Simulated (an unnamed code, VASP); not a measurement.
## BP (F-43m): VASP beside the unnamed code

One calculation is typed for both programs; each brings its own data sets. How far apart do they land? The cell is taken from a series of runs on this material, whose earlier steps may have relaxed, scaled, displaced or heated it; both programs get it as it stands.

Main program and level: unnamed code; plane waves, with VASP 6.6.1 beside it; r2SCAN.

**1. The starting structure**

The cell holds 54 atoms: 27 B and 27 P. Cell: a = 9.623 Å, b = 9.623 Å, c = 9.623 Å, α = 60.0°, β = 60.0°, γ = 60.0°.

**2. The unnamed code: single point, r2SCAN**

The unnamed code runs on its default PAW (the set named soft_2) files.

With cell and atoms fixed, the geometry can't cause a difference; cores, projectors, grids and the points listed under the comparison can.

input.yaml

```yaml
crystal:
  lattice:
    - [0.0, 6.8048027042, 6.8048027042]
    - [6.8048027042, 0.0, 6.8048027042]
    - [6.8048027042, 6.8048027042, 0.0]
  atoms:
    - { symbol: B, position: [0.0, 0.0, 0.0] }
    - { symbol: P, position: [0.25, 0.25, 0.25] }
    - { symbol: B, position: [0.0, 0.0, 0.3333333333] }
    - { symbol: P, position: [0.25, 0.25, 0.5833333333] }
    - { symbol: B, position: [0.0, 0.0, 0.6666666667] }
    - { symbol: P, position: [0.25, 0.25, 0.9166666667] }
    - { symbol: B, position: [0.0, 0.3333333333, 0.0] }
    - { symbol: P, position: [0.25, 0.5833333333, 0.25] }
    - { symbol: B, position: [0.0, 0.3333333333, 0.3333333333] }
    - { symbol: P, position: [0.25, 0.5833333333, 0.5833333333] }
    - { symbol: B, position: [0.0, 0.3333333333, 0.6666666667] }
    - { symbol: P, position: [0.25, 0.5833333333, 0.9166666667] }
    - { symbol: B, position: [0.0, 0.6666666667, 0.0] }
    - { symbol: P, position: [0.25, 0.9166666667, 0.25] }
    - { symbol: B, position: [0.0, 0.6666666667, 0.3333333333] }
    - { symbol: P, position: [0.25, 0.9166666667, 0.5833333333] }
    - { symbol: B, position: [0.0, 0.6666666667, 0.6666666667] }
    - { symbol: P, position: [0.25, 0.9166666667, 0.9166666667] }
    - { symbol: B, position: [0.3333333333, 0.0, 0.0] }
    - { symbol: P, position: [0.5833333333, 0.25, 0.25] }
    - { symbol: B, position: [0.3333333333, 0.0, 0.3333333333] }
    - { symbol: P, position: [0.5833333333, 0.25, 0.5833333333] }
    - { symbol: B, position: [0.3333333333, 0.0, 0.6666666667] }
    - { symbol: P, position: [0.5833333333, 0.25, 0.9166666667] }
    - { symbol: B, position: [0.3333333333, 0.3333333333, 0.0] }
    - { symbol: P, position: [0.5833333333, 0.5833333333, 0.25] }
    - { symbol: B, position: [0.3333333333, 0.3333333333, 0.3333333333] }
    - { symbol: P, position: [0.5833333333, 0.5833333333, 0.5833333333] }
    - { symbol: B, position: [0.3333333333, 0.3333333333, 0.6666666667] }
    - { symbol: P, position: [0.5833333333, 0.5833333333, 0.9166666667] }
    - { symbol: B, position: [0.3333333333, 0.6666666667, 0.0] }
    - { symbol: P, position: [0.5833333333, 0.9166666667, 0.25] }
    - { symbol: B, position: [0.3333333333, 0.6666666667, 0.3333333333] }
    - { symbol: P, position: [0.5833333333, 0.9166666667, 0.5833333333] }
    - { symbol: B, position: [0.3333333333, 0.6666666667, 0.6666666667] }
    - { symbol: P, position: [0.5833333333, 0.9166666667, 0.9166666667] }
    - { symbol: B, position: [0.6666666667, 0.0, 0.0] }
    - { symbol: P, position: [0.9166666667, 0.25, 0.25] }
    - { symbol: B, position: [0.6666666667, 0.0, 0.3333333333] }
    - { symbol: P, position: [0.9166666667, 0.25, 0.5833333333] }
    - { symbol: B, position: [0.6666666667, 0.0, 0.6666666667] }
    - { symbol: P, position: [0.9166666667, 0.25, 0.9166666667] }
    - { symbol: B, position: [0.6666666667, 0.3333333333, 0.0] }
    - { symbol: P, position: [0.9166666667, 0.5833333333, 0.25] }
    - { symbol: B, position: [0.6666666667, 0.3333333333, 0.3333333333] }
    - { symbol: P, position: [0.9166666667, 0.5833333333, 0.5833333333] }
    - { symbol: B, position: [0.6666666667, 0.3333333333, 0.6666666667] }
    - { symbol: P, position: [0.9166666667, 0.5833333333, 0.9166666667] }
    - { symbol: B, position: [0.6666666667, 0.6666666667, 0.0] }
    - { symbol: P, position: [0.9166666667, 0.9166666667, 0.25] }
    - { symbol: B, position: [0.6666666667, 0.6666666667, 0.3333333333] }
    - { symbol: P, position: [0.9166666667, 0.9166666667, 0.5833333333] }
    - { symbol: B, position: [0.6666666667, 0.6666666667, 0.6666666667] }
    - { symbol: P, position: [0.9166666667, 0.9166666667, 0.9166666667] }
basis:
  ecutwfc: 500
  xc_grid: 2
hamiltonian:
  xc: r2scan
kpoints:
  mp_grid: { grid: [1, 1, 1], shift: [0.25, 0.25, 0.25] }
scf:
  occupations: { method: fermi_dirac, width: 0.01 }
  max_iter: 80
```

Run with:

```console
$ dft run input.yaml --threads 4 --pin off --max-ram 7536MiB --backend cpu --events-out ev --progress --plain --runs-dir out
```

Numbers of over 12 decimals in the logs are rounded to 6 here.

Output:

```text
Engine: dft, aarch64-unknown-linux-gnu
Pseudopotentials: kind: paw
Pseudopotential: B, paw, valence charge 3, recommended cutoff 500 eV (meta_gga), B.paw
Pseudopotential: P, paw, valence charge 5, recommended cutoff 500 eV (meta_gga), P.paw
Functional definition: r2SCAN
  parameter k0 = 0.174
  parameter k1 = 0.065
  parameter a1 = 4.9479
  exchange = r2scan_x(k0 = k0, k1 = k1, a1 = a1)
  correlation = r2scan_c
Crystal: 54 atoms, lattice volume = 630.197 Å³
Basis set: ecut = 500 eV, 16049 PW (Γ), exchange–correlation on 144×144×144 points (8 copies of the dense FFT grid, shifted against one another)
Bands: 162, of which v1, the nominal top of the filled ones, is band 108 counted from 1 (107 counted from 0)
Symmetry: 162 space group operations
k-points: 1
Non-local potential: B, projectors of the file, l = 0: 2, l = 1: 2, l = 2: 1
Non-local potential: P, projectors of the file, l = 0: 2, l = 1: 2, l = 2: 2
PAW form: soft (Blöchl's): semilocal exchange-correlation on the pseudo side does not see the compensation charge
PAW frozen core: B, regenerated for the run's functional (the file was generated under x = pbe(κ = 0.804, μ = 0.219515), c = pbe(β = 0.066725))
PAW frozen core: P, regenerated for the run's functional (the file was generated under x = pbe(κ = 0.804, μ = 0.219515), c = pbe(β = 0.066725))
PAW one-centre angular grid: B, 302 points (default); XC on 160 Gauss nodes
PAW one-centre angular grid: P, 302 points (default); XC on 160 Gauss nodes
Initial density: superposition of atomic densities (neutral atoms: chi_scale 0, normalization atom), corrected by the library's trained network
Initial wavefunctions: pseudopotential atomic-orbital guess
Functional: x = r2scan, c = r2scan; τ floored in thin density (d = 2e-4 eV/Å³)
SCF iter   1: F=—  HF=-24741.247473 eV  |F-HF|=—  |Δ(HF+E_count)|=         —  Δρ=7.36e-3  dr2=1.83e-1  dr2_τ=3.86e0  ethr=1.77e-3  ⟨swp⟩=8.0  Hψ=830  notcnv=0
preconditioner: auto → Resta (q_TF=auto, 2.282 Å⁻¹)  ε∞=4.9  [insulator: Δε(μ)=1.999 eV  Ē_g=11.036 eV  σ=0.010 eV  W_gap=1.00  n_scr=136 (ndim 8)  ℏωp=21.7 eV  f_vac=0.000  D(μ)=0.00/eV (n_scr^D=0)  ε∞_Penn≈4.9]
SCF iter   2: F=—  HF=-24742.336483 eV  |F-HF|=—  |Δ(HF+E_count)|=    1.09e0  Δρ=4.89e-3  dr2=7.87e-2  dr2_τ=1.29e-3  ethr=8.47e-5  ⟨swp⟩=3.0  Hψ=313  notcnv=0  defer=45
SCF iter   3: F=—  HF=-24742.352973 eV  |F-HF|=—  |Δ(HF+E_count)|=   1.65e-2  Δρ=8.38e-4  dr2=3.31e-3  dr2_τ=9.37e-4  ethr=3.64e-5  ⟨swp⟩=3.0  Hψ=216  notcnv=0  defer=8
automatic band count: iteration 3 solves 125 bands in place of 162: the levels show a gap, and the empty bands left out lie too high to hold charge; the band table lists the bands solved (type scf.n_extra_bands for more)
SCF iter   4: F=—  HF=-24742.353014 eV  |F-HF|=—  |Δ(HF+E_count)|=   4.11e-5  Δρ=3.89e-4  dr2=5.41e-4  dr2_τ=4.60e-5  ethr=1.53e-6  ⟨swp⟩=3.0  Hψ=234  notcnv=0  defer=8
SCF iter   5: F=—  HF=-24742.352996 eV  |F-HF|=—  |Δ(HF+E_count)|=   1.80e-5  Δρ=5.14e-5  dr2=1.16e-5  dr2_τ=2.73e-6  ethr=2.50e-7  ⟨swp⟩=2.0  Hψ=198  notcnv=0  defer=8
SCF iter   6: F=—  HF=-24742.353008 eV  |F-HF|=—  |Δ(HF+E_count)|=   1.17e-5  Δρ=2.29e-5  dr2=2.24e-6  dr2_τ=1.99e-7  ethr=5.38e-9  ⟨swp⟩=2.0  Hψ=225  notcnv=0  defer=8
SCF iter   7: F=-24742.353009 eV  HF=-24742.353009 eV  |F-HF|=4.30e-8  |Δ(HF+E_count)|=   6.08e-7  Δρ=7.82e-6  dr2=1.98e-7  dr2_τ=1.05e-8  ethr=2.92e-10  ⟨swp⟩=3.0  Hψ=238  notcnv=0
SCF 1 converged in 7 iterations: F = -24742.353009 eV  dr2 = 1.98e-7
  greatest PAW one-centre occupation: 0.768 electrons in one spin orbital (limit 2), on the P atom at site 53 (counted from 0), in its partial waves of l = 0
SCF converged after 7 iterations
Free energy (F): -24742.353009 eV
Harris-Foulkes:  -24742.353009 eV  (|F-HF|=4.30e-8)
Internal energy: -24742.353009 eV  (E = F + TS)
E sigma→0 (E₀):  -24742.353009 eV
Fermi energy:    10.067089 eV
--- Per-component energies (eV) ---
  E_band       = 533.502669
  E_kinetic    = 3307.289150
  E_local      = -1820.748771  (includes V_loc(G=0)·N_el)
  E_nonlocal   = 1186.848489
  E_hartree    = 468.683816
  E_xc         = -2462.946817
  E_vxc        = -2923.551888  (∫ρ·V_xc dr)
  E_paw        = -17707.768161  (= ΣΔE_a)
  E_vpaw       = -286.896477  (= ΣTr[D̂ρ^β])
  E_aug_tail   = -0.000028  (compensation charges beyond the density's cutoff)
  E_vtau       = 133.190012  (kinetic-family band-sum trace: ∫τ·v_τ [+ j·A + Jᵃ·Aᵃ] dr)
  E_ewald      = -7710.760013
  E_core_change = -2.950674  (= ΣΔE_core)
  E_smearing   = -0.000000  (= −TS)
  E_closure    = -0.000000  (closes the sum)
  Σ components = -24742.353009   (vs F -24742.353009, Δ=0.00e0)
```

The job ended after 5.2 s (4 threads of Arm Neoverse V1, shared host; peak memory 1.1 GiB).

In the SCF lines HF is the Harris–Foulkes energy and dr2 the Hartree energy of the density residual, in eV; the loop may stop once dr2 is under the threshold and the program's other checks hold. Hψ counts applications of the Hamiltonian.

**3. VASP: single point, r2SCAN**

The same cell, functional, mesh and smearing now go to VASP, with its own data sets.

Lines of VASP's logs that name or quote its potential files are left out.

INCAR

```
SYSTEM = BP
PREC = Accurate
ENCUT = 460
EDIFF = 1E-06
NELM = 120
ISMEAR = -1
SIGMA = 0.01
LREAL = Auto
ALGO = Normal
METAGGA = R2SCAN
LASPH = .TRUE.
NBANDS = 152
LORBIT = 11
LWAVE = .FALSE.
LCHARG = .FALSE.
ISIF = 2
ISYM = 2
GGA_COMPAT = .FALSE.
EFERMI = MIDGAP
LMIXTAU = .TRUE.
NCORE = 2
```

POSCAR

```
BP
1.0
    0.0000000000      6.8048027042      6.8048027042
    6.8048027042      0.0000000000      6.8048027042
    6.8048027042      6.8048027042      0.0000000000
B P
27 27
Direct
    0.0000000000      0.0000000000      1.0000000000
    0.0000000000      0.0000000000      0.3333333333
    0.0000000000      0.0000000000      0.6666666667
    0.0000000000      0.3333333333      1.0000000000
    0.0000000000      0.3333333333      0.3333333333
    0.0000000000      0.3333333333      0.6666666667
    0.0000000000      0.6666666667      1.0000000000
    0.0000000000      0.6666666667      0.3333333333
    0.0000000000      0.6666666667      0.6666666667
    0.3333333333      0.0000000000      1.0000000000
    0.3333333333      0.0000000000      0.3333333333
    0.3333333333      0.0000000000      0.6666666667
    0.3333333333      0.3333333333      1.0000000000
    0.3333333333      0.3333333333      0.3333333333
    0.3333333333      0.3333333333      0.6666666667
    0.3333333333      0.6666666667      1.0000000000
    0.3333333333      0.6666666667      0.3333333333
    0.3333333333      0.6666666667      0.6666666667
    0.6666666667      0.0000000000      1.0000000000
    0.6666666667      0.0000000000      0.3333333333
    0.6666666667      0.0000000000      0.6666666667
    0.6666666667      0.3333333333      1.0000000000
    0.6666666667      0.3333333333      0.3333333333
    0.6666666667      0.3333333333      0.6666666667
    0.6666666667      0.6666666667      1.0000000000
    0.6666666667      0.6666666667      0.3333333333
    0.6666666667      0.6666666667      0.6666666667
    0.2500000000      0.2500000000      0.2500000000
    0.2500000000      0.2500000000      0.5833333333
    0.2500000000      0.2500000000      0.9166666667
    0.2500000000      0.5833333333      0.2500000000
    0.2500000000      0.5833333333      0.5833333333
    0.2500000000      0.5833333333      0.9166666667
    0.2500000000      0.9166666667      0.2500000000
    0.2500000000      0.9166666667      0.5833333333
    0.2500000000      0.9166666667      0.9166666667
    0.5833333333      0.2500000000      0.2500000000
    0.5833333333      0.2500000000      0.5833333333
    0.5833333333      0.2500000000      0.9166666667
    0.5833333333      0.5833333333      0.2500000000
    0.5833333333      0.5833333333      0.5833333333
    0.5833333333      0.5833333333      0.9166666667
    0.5833333333      0.9166666667      0.2500000000
    0.5833333333      0.9166666667      0.5833333333
    0.5833333333      0.9166666667      0.9166666667
    0.9166666667      0.2500000000      0.2500000000
    0.9166666667      0.2500000000      0.5833333333
    0.9166666667      0.2500000000      0.9166666667
    0.9166666667      0.5833333333      0.2500000000
    0.9166666667      0.5833333333      0.5833333333
    0.9166666667      0.5833333333      0.9166666667
    0.9166666667      0.9166666667      0.2500000000
    0.9166666667      0.9166666667      0.5833333333
    0.9166666667      0.9166666667      0.9166666667
```

KPOINTS

```
Points of the shifted mesh
1
Reciprocal
 0.2500000000  0.2500000000  0.2500000000 1
```

PAW data sets: B and P (PBE family, release 64).

Run with:

```console
$ mpirun -np 8 vasp_std
```

Output:

```text
[banner, memory and clock lines left out]
running    8 mpi-ranks, on    1 nodes
[...]
|                                                                             |
|               ----> ADVICE to this user running VASP <----                  |
|                                                                             |
|     You enforced a specific xc type in the INCAR file but a different       |
|     [... a line on the potential file left out ...]
|     I HOPE YOU KNOW WHAT YOU ARE DOING!                                     |
|                                                                             |

 LDA part: xc-table for (None), standard interpolation
 POSCAR, INCAR and KPOINTS ok, starting setup
[...]
entering main loop
       N       E                     dE             d eps       ncg     rms          rms(c)
DAV:   1     0.507281620624E+03    0.50728E+03   -0.91832E+04   304   0.119E+03
DAV:   2    -0.445836105637E+03   -0.95312E+03   -0.88888E+03   368   0.213E+02
DAV:   3    -0.508922599084E+03   -0.63086E+02   -0.61870E+02   360   0.513E+01
DAV:   4    -0.510387951313E+03   -0.14654E+01   -0.14506E+01   384   0.805E+00
[...]
DAV:  18    -0.459208206678E+03    0.35868E-04   -0.46167E-06   312   0.720E-03    0.285E-03
DAV:  19    -0.459208212411E+03   -0.57330E-05   -0.39107E-07   200   0.171E-03    0.100E-03
DAV:  20    -0.459208213328E+03   -0.91618E-06   -0.22459E-07   200   0.131E-03
   1 F= -.45920821E+03 E0= -.45920821E+03  d E =0.000000E+00
```

Parts of OUTCAR (step 3):

```text
  Total        5.0012023      5.0012023      5.0012023     -0.0000000      0.0000000     -0.0000000
  in kB       12.7147667     12.7147667     12.7147667     -0.0000000      0.0000000     -0.0000000
  external PRESSURE =      12.7147667 kB  Pullay stress =       0.0000000 kB

 POSITION                                       TOTAL-FORCE (eV/Angst)
 -----------------------------------------------------------------------------------
      0.00000      0.00000      0.00000         0.000000      0.000000     -0.000000
      2.26827      2.26827      0.00000        -0.000000      0.000000      0.000000
      4.53654      4.53654      0.00000        -0.000000     -0.000000     -0.000000
      2.26827      0.00000      2.26827         0.000000      0.000000      0.000000
      4.53654      2.26827      2.26827         0.000000     -0.000000     -0.000000
      6.80480      4.53654      2.26827        -0.000000     -0.000000      0.000000
      4.53654      0.00000      4.53654        -0.000000      0.000000     -0.000000
      6.80480      2.26827      4.53654         0.000000      0.000000      0.000000
      9.07307      4.53654      4.53654        -0.000000     -0.000000     -0.000000
      0.00000      2.26827      2.26827         0.000000     -0.000000     -0.000000
      2.26827      4.53654      2.26827        -0.000000      0.000000      0.000000
      4.53654      6.80480      2.26827        -0.000000     -0.000000     -0.000000
      2.26827      2.26827      4.53654         0.000000     -0.000000     -0.000000
      4.53654      4.53654      4.53654         0.000000     -0.000000     -0.000000
[...]
-----------------------------------------------------------------------------------
    total drift:                                0.000001      0.000001      0.000001

  FREE ENERGIE OF THE ION-ELECTRON SYSTEM (eV)
  ---------------------------------------------------
  free  energy   TOTEN  =      -459.2082133275 eV

  energy  without entropy=     -459.2082133275  energy(sigma->0) =     -459.20821333

[... 3 further parts left out ...]
[key lines of the parts left out:]
E-fermi :   8.2426
```

The run ends at a pressure of 1.27 GPa.

**4. Comparison**

Known differences besides the potentials themselves: VASP keeps PBE cores, the unnamed code makes them for the functional; the cutoff is 500 eV in the unnamed code and 460 eV in VASP (PREC = Accurate, projectors in real space). Total energies have different zeros and are not compared.

The two programs side by side:

| quantity | unnamed code | VASP | difference |
| --- | --- | --- | --- |
| gap on the k mesh (eV) | 2.033 | 2.048 | -0.015 |

A gap on the mesh is an upper bound, since the band edges may lie between its points.

**5. Summary of results**

| Quantity | Value |
| --- | --- |
| difference in gap on the k mesh (single point, r2SCAN) | -0.015 eV |

The difference in gap on the k mesh is -0.015 eV (single point, r2SCAN), within the 0.08 eV picked in this series as the mark of a large difference. Such differences can come from data sets, numerical settings and the points named under the comparisons, not from the functional's error against experiment.

[Lines on the potential files, build, host, timing and source positions are cut from VASP's logs without a mark.]

[Logs are printed without paths, hosts, clocks, repeated set-up lines and the standing remarks that a program may print on its own settings, such as how far it seeks lower states.]

[Hosts, paths, dates, database ids (printed as entryN), source tags and the programs' standing remarks are cut or masked in the printed files.]

[VASP runs that did not converge can be left out without a line of their own.]
